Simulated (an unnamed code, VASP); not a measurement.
**MgCd2HgTe4: VASP beside the unnamed code**

Wanted: the spread between two codes on one cell, functional and k mesh. The cell is invented: As first built, before any earlier steps moved the atoms: it takes the CdHgSe2 structure with some of its atoms replaced by other elements, volume scaled by an estimate. It may not be a known or stable phase. The cell comes out of the VASP series on this material, whose earlier steps may have relaxed, scaled or displaced it; both programs get it as it stands.

Main program and level: unnamed code; plane waves, with VASP 6.6.1 beside it; single point at PBE.

## Step 1: The starting structure

It takes space group P-42m (No. 111, tetragonal). The conventional cell has a = 6.591 Å, b = 6.591 Å, c = 6.593 Å, α = 90.00°, β = 90.00°, γ = 90.00°. Nearest to Hg lie 4 Te at 2.88 Å. Te has 1 Mg at 2.82 Å and 2 Cd at 2.86 Å and 1 Hg at 2.88 Å nearest. Cd has 4 Te at 2.86 Å nearest. Mg has 4 Te at 2.82 Å nearest. As first built, before any earlier steps moved the atoms: sites of the CdHgSe2 structure (space group 115) filled with other elements, volume scaled by an estimate. Farther neighbours and most contacts between anions are not listed.

## Step 2: unnamed code: single point, PBE

The unnamed code runs on its default PAW (the set named soft_2) files.

A single point gives forces, pressure and levels at one fixed geometry, so differences don't come from the geometry; what else differs is listed under the comparison.

Input file input.yaml:

```yaml
crystal:
  lattice:
    - [6.5909827017, 0.0, 0.0]
    - [0.0, 6.5909827017, 0.0]
    - [0.0, 0.0, 6.5928600466]
  atoms:
    - { symbol: Hg, position: [0.5, 0.5, 0.0] }
    - { symbol: Te, position: [0.7538742278, 0.7538742278, 0.2480612862] }
    - { symbol: Te, position: [0.2461257722, 0.2461257722, 0.2480612862] }
    - { symbol: Te, position: [0.7538742278, 0.2461257722, 0.7519387138] }
    - { symbol: Te, position: [0.2461257722, 0.7538742278, 0.7519387138] }
    - { symbol: Cd, position: [0.0, 0.5, 0.5] }
    - { symbol: Cd, position: [0.5, 0.0, 0.5] }
    - { symbol: Mg, position: [0.0, 0.0, 0.0] }
hamiltonian:
  xc: pbe
  pseudopotentials: { kind: paw }
kpoints:
  mp_grid: { grid: [4, 4, 4] }
scf:
  occupations: { method: fermi_dirac, width: 0.05 }
  n_extra_bands: 6
output:
  forces: true
  stress: true
  eigenvalues: true
```

Run with:

```bash
$ dft run input.yaml --threads 4 --pin off --max-ram 9216MiB --backend cpu --events-out ev --progress --plain --runs-dir out
```

Numbers of over 12 decimals in the logs are rounded to 6 here.

What it wrote:

```text
scf.n_extra_bands = 6 over 67 filled bands (N_el = 134.0): the run solves 73 bands
Engine: dft, aarch64-unknown-linux-gnu
Pseudopotentials: kind: paw
Pseudopotential: Hg, paw, valence charge 20, recommended cutoff 420 eV (normal), Hg.paw
Pseudopotential: Te, paw, valence charge 16, recommended cutoff 420 eV (normal), Te.paw
Pseudopotential: Cd, paw, valence charge 20, recommended cutoff 420 eV (normal), Cd.paw
Pseudopotential: Mg, paw, valence charge 10, recommended cutoff 420 eV (normal), Mg.paw
Functional definition: PBE
  parameter kappa = 0.804
  parameter beta = 0.066725
  exchange = pbe_x(kappa = kappa, mu = beta*pi^2/3)
  correlation = pbe_c(beta = beta)
Crystal: 8 atoms, lattice volume = 286.401 Å³
Basis set: ecut = 420 eV, 5575 PW (Γ), exchange–correlation on 90×90×90 points (8 copies of the dense FFT grid, shifted against one another)
Bands: 73, of which v1, the nominal top of the filled ones, is band 67 counted from 1 (66 counted from 0)
Symmetry: 8 space group operations
Space group: P-42m (ITA 111), of the structure as read, at distance tolerance 6.6e-5 Å
k-points: 18 of 64 (time reversal used)
Non-local potential: Hg, projectors of the file, l = 0: 3, l = 1: 2, l = 2: 2, l = 3: 1
Non-local potential: Te, projectors of the file, l = 0: 2, l = 1: 2, l = 2: 2, l = 3: 2
Non-local potential: Cd, projectors of the file, l = 0: 3, l = 1: 2, l = 2: 2, l = 3: 1
Non-local potential: Mg, projectors of the file, l = 0: 3, l = 1: 2, l = 2: 1
PAW form: soft (Blöchl's): semilocal exchange-correlation on the pseudo side does not see the compensation charge
PAW one-centre angular grid: Hg, 590 points (default); XC on 64 Gauss nodes
PAW one-centre angular grid: Te, 590 points (default); XC on 64 Gauss nodes
PAW one-centre angular grid: Cd, 590 points (default); XC on 64 Gauss nodes
PAW one-centre angular grid: Mg, 110 points (default); XC on 64 Gauss nodes
Initial density: superposition of atomic densities (neutral atoms: chi_scale 0, normalization atom), corrected by the library's trained network
Initial wavefunctions: pseudopotential atomic-orbital guess
Functional: x = pbe(κ = 0.804, μ = 0.219515), c = pbe(β = 0.066725)
SCF iter   1: F=—  HF=-60169.889669 eV  |F-HF|=—  |Δ(HF+E_count)|=         —  Δρ=1.10e-3  dr2=8.29e-3  ethr=1.77e-3  ⟨swp⟩=6.1  Hψ=4934  notcnv=0
preconditioner: auto → Resta (q_TF=auto, 2.404 Å⁻¹)  ε∞=4.7  [insulator: Δε(μ)=0.552 eV  Ē_g=8.955 eV  σ=0.050 eV  W_gap=0.99  n_scr=80 (ndim 8)  ℏωp=17.3 eV  f_vac=0.188  D(μ)=0.01/eV (n_scr^D=0)  ε∞_Penn≈4.7]
SCF iter   2: F=—  HF=-60169.889476 eV  |F-HF|=—  |Δ(HF+E_count)|=   1.92e-4  Δρ=6.37e-4  dr2=2.61e-3  ethr=6.18e-6  ⟨swp⟩=2.5  Hψ=2574  notcnv=0  defer=6
SCF iter   3: F=—  HF=-60169.889461 eV  |F-HF|=—  |Δ(HF+E_count)|=   1.57e-5  Δρ=2.77e-4  dr2=2.18e-4  ethr=1.95e-6  ⟨swp⟩=2.0  Hψ=1845  notcnv=0  defer=8
SCF iter   4: F=—  HF=-60169.889496 eV  |F-HF|=—  |Δ(HF+E_count)|=   3.54e-5  Δρ=1.02e-4  dr2=5.78e-5  ethr=1.63e-7  ⟨swp⟩=2.0  Hψ=1739  notcnv=0  defer=6
SCF iter   5: F=—  HF=-60169.889446 eV  |F-HF|=—  |Δ(HF+E_count)|=   5.01e-5  Δρ=3.56e-5  dr2=5.28e-6  ethr=4.32e-8  ⟨swp⟩=2.1  Hψ=2331  notcnv=0  defer=6
SCF iter   6: F=—  HF=-60169.889451 eV  |F-HF|=—  |Δ(HF+E_count)|=   4.96e-6  Δρ=1.64e-5  dr2=8.70e-7  ethr=3.94e-9  ⟨swp⟩=2.0  Hψ=2440  notcnv=0  defer=6
SCF iter   7: F=—  HF=-60169.889452 eV  |F-HF|=—  |Δ(HF+E_count)|=   1.18e-6  Δρ=6.35e-6  dr2=1.04e-7  ethr=6.50e-10  ⟨swp⟩=2.0  Hψ=2314  notcnv=0  defer=6
SCF iter   8: F=-60169.889452 eV  HF=-60169.889452 eV  |F-HF|=6.85e-9  |Δ(HF+E_count)|=   2.08e-7  Δρ=2.18e-6  dr2=1.20e-8  ethr=7.46e-11  ⟨swp⟩=9.2  Hψ=5414  notcnv=0
SCF 1 converged in 8 iterations: F = -60169.889452 eV  dr2 = 1.20e-8
  greatest PAW one-centre occupation: 1.000 electrons in one spin orbital (limit 2), on the Hg atom at site 0 (counted from 0), in its partial waves of l = 0
SCF converged after 8 iterations
Free energy (F): -60169.889452 eV
Harris-Foulkes:  -60169.889452 eV  (|F-HF|=6.85e-9)
Internal energy: -60169.889329 eV  (E = F + TS)
E sigma→0 (E₀):  -60169.889390 eV
Entropy (-TS):   -0.000124 eV (-0.015 meV/atom)
Fermi energy:    6.573683 eV
--- Per-component energies (eV) ---
  E_band       = -3117.925953
  E_kinetic    = 2407.967677
  E_local      = -19668.955818  (includes V_loc(G=0)·N_el)
  E_nonlocal   = -1005.084518
  E_hartree    = 9688.726223
  E_xc         = -1097.813108
  E_vxc        = -1156.492535  (∫ρ·V_xc dr)
  E_paw        = -37054.749636  (= ΣΔE_a)
  E_vpaw       = -3072.820619  (= ΣTr[D̂ρ^β])
  E_aug_tail   = 0.000192  (compensation charges beyond the density's cutoff)
  E_ewald      = -13439.980341
  E_smearing   = -0.000124  (= −TS)
  E_closure    = 0.000000  (closes the sum)
  Σ components = -60169.889452   (vs F -60169.889452, Δ=0.00e0)
--- Forces (eV/Å), atoms counted from 1 ---
  atom   1  Hg    -0.00000000     0.00000000     0.00000000
  atom   2  Te    -0.00659084    -0.00659084     0.01461892
  atom   3  Te     0.00659084     0.00659084     0.01461892
  atom   4  Te    -0.00659084     0.00659084    -0.01461892
  atom   5  Te     0.00659084    -0.00659084    -0.01461892
  atom   6  Cd    -0.00000000     0.00000000     0.00000000
  atom   7  Cd    -0.00000000     0.00000000     0.00000000
  atom   8  Mg    -0.00000000     0.00000000     0.00000000
  max |Σ_I F_I| component: 7.55e-17 eV/Å
--- Stress (GPa, compression-positive) ---
        0.095350       0.000000       0.000000
        0.000000       0.095350      -0.000000
        0.000000      -0.000000       0.132723
  P = ⅓ Tr σ = 0.1078 GPa (1.078 kbar)
--- Band table (eV; the first three rows and the last of 18) ---
  k-point 0: bands = [... 63 lower, 4.6830, 6.2368, 6.2368, 6.2655, 6.8331, 8.3423, 8.8473, 9.0250, ... 2 higher]
  k-point 1: bands = [... 63 lower, 4.8390, 5.1044, 5.9367, 5.9367, 7.9828, 8.6520, 9.2784, 9.4673, ... 2 higher]
  k-point 2: bands = [... 63 lower, 5.3087, 5.3087, 5.3583, 5.3583, 8.6023, 9.1394, 9.6911, 9.7675, ... 2 higher]
  k-point 17: bands = [... 63 lower, 5.6431, 5.7396, 5.7467, 5.7467, 7.2761, 8.0753, 8.0753, 8.9972, ... 2 higher]
```

The job ended after 14 s (4 threads of Arm Neoverse N1, shared host; peak memory 0.85 GiB).

The run ends at a pressure of 0.11 GPa, with forces up to 0.017 eV/Å.

## Step 3: VASP: single point, PBE

The same cell, functional, mesh and smearing now go to VASP, with its own data sets and cutoff.

Lines of VASP's logs that name or quote its potential files are left out.

Input file INCAR:

```
SYSTEM = MgCd2HgTe4
PREC = Accurate
ENCUT = 400
EDIFF = 1E-06
NELM = 100
ISMEAR = -1
SIGMA = 0.05
LREAL = .FALSE.
ALGO = Normal
GGA = PE
LORBIT = 11
LWAVE = .FALSE.
LCHARG = .TRUE.
ISIF = 2
LELF = .TRUE.
LVHAR = .TRUE.
```

Input file POSCAR:

```
MgCd2HgTe4
1.0
    6.5909827017      0.0000000000      0.0000000000
    0.0000000000      6.5909827017      0.0000000000
    0.0000000000      0.0000000000      6.5928600466
Hg Te Cd Mg
1 4 2 1
Direct
    0.5000000000      0.5000000000      0.0000000000
    0.7538742278      0.7538742278      0.2480612862
    0.2461257722      0.2461257722      0.2480612862
    0.7538742278      0.2461257722      0.7519387138
    0.2461257722      0.7538742278      0.7519387138
    0.0000000000      0.5000000000      0.5000000000
    0.5000000000      0.0000000000      0.5000000000
    0.0000000000      0.0000000000      0.0000000000
```

Input file KPOINTS:

```
Automatic mesh
0
Gamma
4 4 4
0 0 0
```

Potentials, in the order of the species: Hg, Te, Cd and Mg (PBE family, release 64).

Run with:

```bash
$ mpirun -np 4 vasp_std
```

What it wrote:

```text
[banner, memory and clock lines left out]
running    4 mpi-ranks, on    1 nodes
 distrk:  each k-point on    4 cores,    1 groups
 distr:  one band on    1 cores,    4 groups

 POSCAR found type information on POSCAR HgTeCdMg
 POSCAR found :  4 types and       8 ions
 LDA part: xc-table for (Slater+PW92), standard interpolation
 POSCAR, INCAR and KPOINTS ok, starting setup
 FFT: planning ... GRIDC
 FFT: planning ... GRID_SOFT
 FFT: planning ... GRID
 WAVECAR not read
 entering main loop
       N       E                     dE             d eps       ncg     rms          rms(c)
DAV:   1     0.331214759558E+03    0.33121E+03   -0.22614E+04  1440   0.106E+03
DAV:   2    -0.580270130995E+00   -0.33180E+03   -0.31918E+03  1688   0.264E+02
DAV:   3    -0.202109204037E+02   -0.19631E+02   -0.19500E+02  1728   0.648E+01
DAV:   4    -0.205265917364E+02   -0.31567E+00   -0.31557E+00  1760   0.750E+00
DAV:   5    -0.205306520819E+02   -0.40603E-02   -0.40602E-02  1808   0.948E-01    0.955E+00
DAV:   6    -0.196491257104E+02    0.88153E+00   -0.19634E+00  1592   0.104E+01    0.787E+00
DAV:   7    -0.196064128770E+02    0.42713E-01   -0.79211E-01  1608   0.339E+00    0.342E+00
DAV:   8    -0.196094084987E+02   -0.29956E-02   -0.61154E-02  1616   0.190E+00    0.107E+00
DAV:   9    -0.196113818021E+02   -0.19733E-02   -0.81716E-03  1664   0.722E-01    0.295E-01
DAV:  10    -0.196113944634E+02   -0.12661E-04   -0.13109E-03  1592   0.266E-01    0.133E-01
DAV:  11    -0.196116586590E+02   -0.26420E-03   -0.13448E-03  1680   0.198E-01    0.656E-02
DAV:  12    -0.196116219023E+02    0.36757E-04   -0.17202E-04  1648   0.951E-02    0.606E-02
DAV:  13    -0.196116189657E+02    0.29366E-05   -0.14021E-05  1672   0.135E-02    0.430E-02
DAV:  14    -0.196116197892E+02   -0.82349E-06   -0.14511E-05  1568   0.181E-02    0.927E-03
DAV:  15    -0.196116192855E+02    0.50365E-06   -0.34032E-06  1416   0.820E-03
   1 F= -.19611619E+02 E0= -.19611554E+02  d E =-.130733E-03
```

Hardware: 4 MPI ranks of AMD EPYC 7R43 (Zen 3), shared host.

Parts of OUTCAR (step 3):

```text
ion  position               nearest neighbor table
   1  0.500  0.500  0.000-   2 2.88   3 2.88   4 2.88   5 2.88
   2  0.754  0.754  0.248-   8 2.82   7 2.86   6 2.86   1 2.88
   3  0.246  0.246  0.248-   8 2.82   7 2.86   6 2.86   1 2.88
   4  0.754  0.246  0.752-   8 2.82   7 2.86   6 2.86   1 2.88
   5  0.246  0.754  0.752-   8 2.82   7 2.86   6 2.86   1 2.88
   6  0.000  0.500  0.500-   2 2.86   3 2.86   4 2.86   5 2.86
   7  0.500  0.000  0.500-   2 2.86   3 2.86   4 2.86   5 2.86
   8  0.000  0.000  0.000-   2 2.82   3 2.82   4 2.82   5 2.82

  LATTYP: Found a simple tetragonal cell.
 ALAT       =     6.5909827017
 C/A-ratio  =     1.0002848354

 Subroutine GETGRP returns: Found  8 space group operations
 (whereof  8 operations were pure point group operations)

The static configuration has the point symmetry D_2d.

 Found     18 irreducible k-points:

   k-points           NKPTS =     18   k-points in BZ     NKDIM =     18   number of bands    NBANDS=     40

   dimension x,y,z NGX =    48 NGY =   48 NGZ =   48
   dimension x,y,z NGXF=    96 NGYF=   96 NGZF=   96

   ENCUT  =  400.0 eV  29.40 Ry    5.42 a.u.  10.75 10.75 10.75*2*pi/ulx,y,z

   NELECT =      62.0000    total number of electrons

 k-points in reciprocal lattice and weights: Automatic mesh
   0.00000000  0.00000000  0.00000000       0.016
   0.25000000  0.00000000  0.00000000       0.062
   0.50000000  0.00000000  0.00000000       0.031
   0.25000000  0.25000000  0.00000000       0.062
   0.50000000  0.25000000  0.00000000       0.062
   0.50000000  0.50000000  0.00000000       0.016
   0.00000000  0.00000000  0.25000000       0.031
   0.25000000  0.00000000  0.25000000       0.125
   0.50000000  0.00000000  0.25000000       0.062
[...]
0.50000000  0.25000000  0.50000000       0.062
   0.50000000  0.50000000  0.50000000       0.016

 average (electrostatic) potential at core
       1 -40.8517       2 -91.6100       3 -91.6100       4 -91.6100       5 -91.6100
       6 -39.3264       7 -39.3264       8 -39.5127

 E-fermi :   2.2362

 k-point     1 :       0.0000    0.0000    0.0000
  band No.  band energies     occupation
    ...
     27       0.3442      2.00000
     28       0.3442      2.00000
     29       1.9026      1.99747
     30       1.9026      1.99747
     31       1.9312      1.99552
     32       2.4924      0.01183
     33       3.9976      0.00000
     34       4.5028      0.00000
     35       4.6817      0.00000
     36       4.7127      0.00000
    ...

 k-point     2 :       0.2500    0.0000    0.0000
  band No.  band energies     occupation
    ...
     27       0.4757      2.00000
     28       0.4817      2.00000
     29       0.7678      2.00000
     30       1.6040      1.99999
     31       1.6287      1.99999
     32       3.6339      0.00000
     33       4.4684      0.00000
     34       4.8630      0.00000
     35       5.0332      0.00000
     36       5.3301      0.00000
    ...

 k-point     3 :       0.5000    0.0000    0.0000
  band No.  band energies     occupation
    ...
     27       0.0223      2.00000
     28       0.8459      2.00000
     29       0.8539      2.00000
     30       1.1269      2.00000
     31       1.1404      2.00000
     32       4.3271      0.00000
     33       4.8901      0.00000
     34       5.3909      0.00000
     35       5.3987      0.00000
     36       5.7839      0.00000
    ...

  Total        0.0128222      0.0128222      0.0792924      0.0000000      0.0000000      0.0000000
  in kB        0.0717299      0.0717299      0.4435757      0.0000000      0.0000000      0.0000000
  external PRESSURE =       0.1956785 kB  Pullay stress =       0.0000000 kB

  energy-cutoff  :      400.00
  volume of cell :      286.40
      direct lattice vectors                 reciprocal lattice vectors
     6.590982702  0.000000000  0.000000000     0.151722443  0.000000000  0.000000000
     0.000000000  6.590982702  0.000000000     0.000000000  0.151722443  0.000000000
     0.000000000  0.000000000  6.592860047     0.000000000  0.000000000  0.151679240

 POSITION                                       TOTAL-FORCE (eV/Angst)
 -----------------------------------------------------------------------------------
      3.29549      3.29549      0.00000         0.000000      0.000000      0.000000
      4.96877      4.96877      1.63543         0.000277      0.000277      0.004771
      1.62221      1.62221      1.63543        -0.000277     -0.000277      0.004771
      4.96877      1.62221      4.95743         0.000277     -0.000277     -0.004771
      1.62221      4.96877      4.95743        -0.000277      0.000277     -0.004771
      0.00000      3.29549      3.29643         0.000000      0.000000      0.000000
      3.29549      0.00000      3.29643         0.000000     -0.000000     -0.000000
      0.00000      0.00000      0.00000        -0.000000      0.000000      0.000000
 -----------------------------------------------------------------------------------
    total drift:                               -0.000000     -0.000000     -0.000000

  FREE ENERGIE OF THE ION-ELECTRON SYSTEM (eV)
  ---------------------------------------------------
  free  energy   TOTEN  =       -19.6116192855 eV

  energy  without entropy=      -19.6114885525  energy(sigma->0) =      -19.61155392

 total charge
# of ion       s       p       d       tot
------------------------------------------
    1        0.725   0.358   9.368  10.451
    2        1.353   2.041   0.018   3.411
    3        1.353   2.041   0.018   3.411
    4        1.353   2.041   0.018   3.411
    5        1.353   2.041   0.018   3.411
    6        0.462   0.285   9.529  10.276
    7        0.462   0.285   9.529  10.276
    8        0.176   0.125   0.022   0.323
--------------------------------------------------
tot          7.235   9.215  28.520  44.970

[... 3 further parts left out ...]
```

The gap is read on the k-mesh alone, so it is an upper bound where the band edges lie off the mesh.

## Step 4: Comparison

Known differences besides the PAW data sets themselves: the data sets hold 134 valence electrons in the unnamed code (default PAW (the set named soft_2) files) and 62 in VASP; the cutoff is 420 eV in the unnamed code and 400 eV in VASP; VASP leaves aspherical gradient terms in its spheres out (LASPH is not set), the unnamed code keeps them. Total energies have different zeros and are not compared.

Compared:

```tsv
quantity	unnamed code	VASP	difference
pressure (GPa)	0.11	0.02	+0.09
gap on the k mesh (eV)	0.568	0.561	+0.006
```

At this near-relaxed geometry the largest component of a force difference is 10 meV/Å. The unnamed code's pressure holds a Pulay correction of 0.03 GPa; VASP's holds none.

## Step 5: Summary of results

```yaml
difference_in_gap_on_the_k_mesh_single_point_pbe: 0.0064 eV
```

In words: The difference in gap on the k mesh is 0.0064 eV (single point, PBE), within the 0.08 eV picked in this series as the mark of a large difference. Differences of this kind measure data sets and numerical settings, not the functional's error against experiment.

[Lines on the potential files, build, host, timing and source positions are cut from VASP's logs without a mark.]

[Logs are printed without paths, hosts, clocks, repeated set-up lines and the standing remarks that a program may print on its own settings, such as how far it seeks lower states.]

[Hosts, paths, dates, database ids (printed as entryN), source tags and the programs' standing remarks are cut or masked in the printed files.]
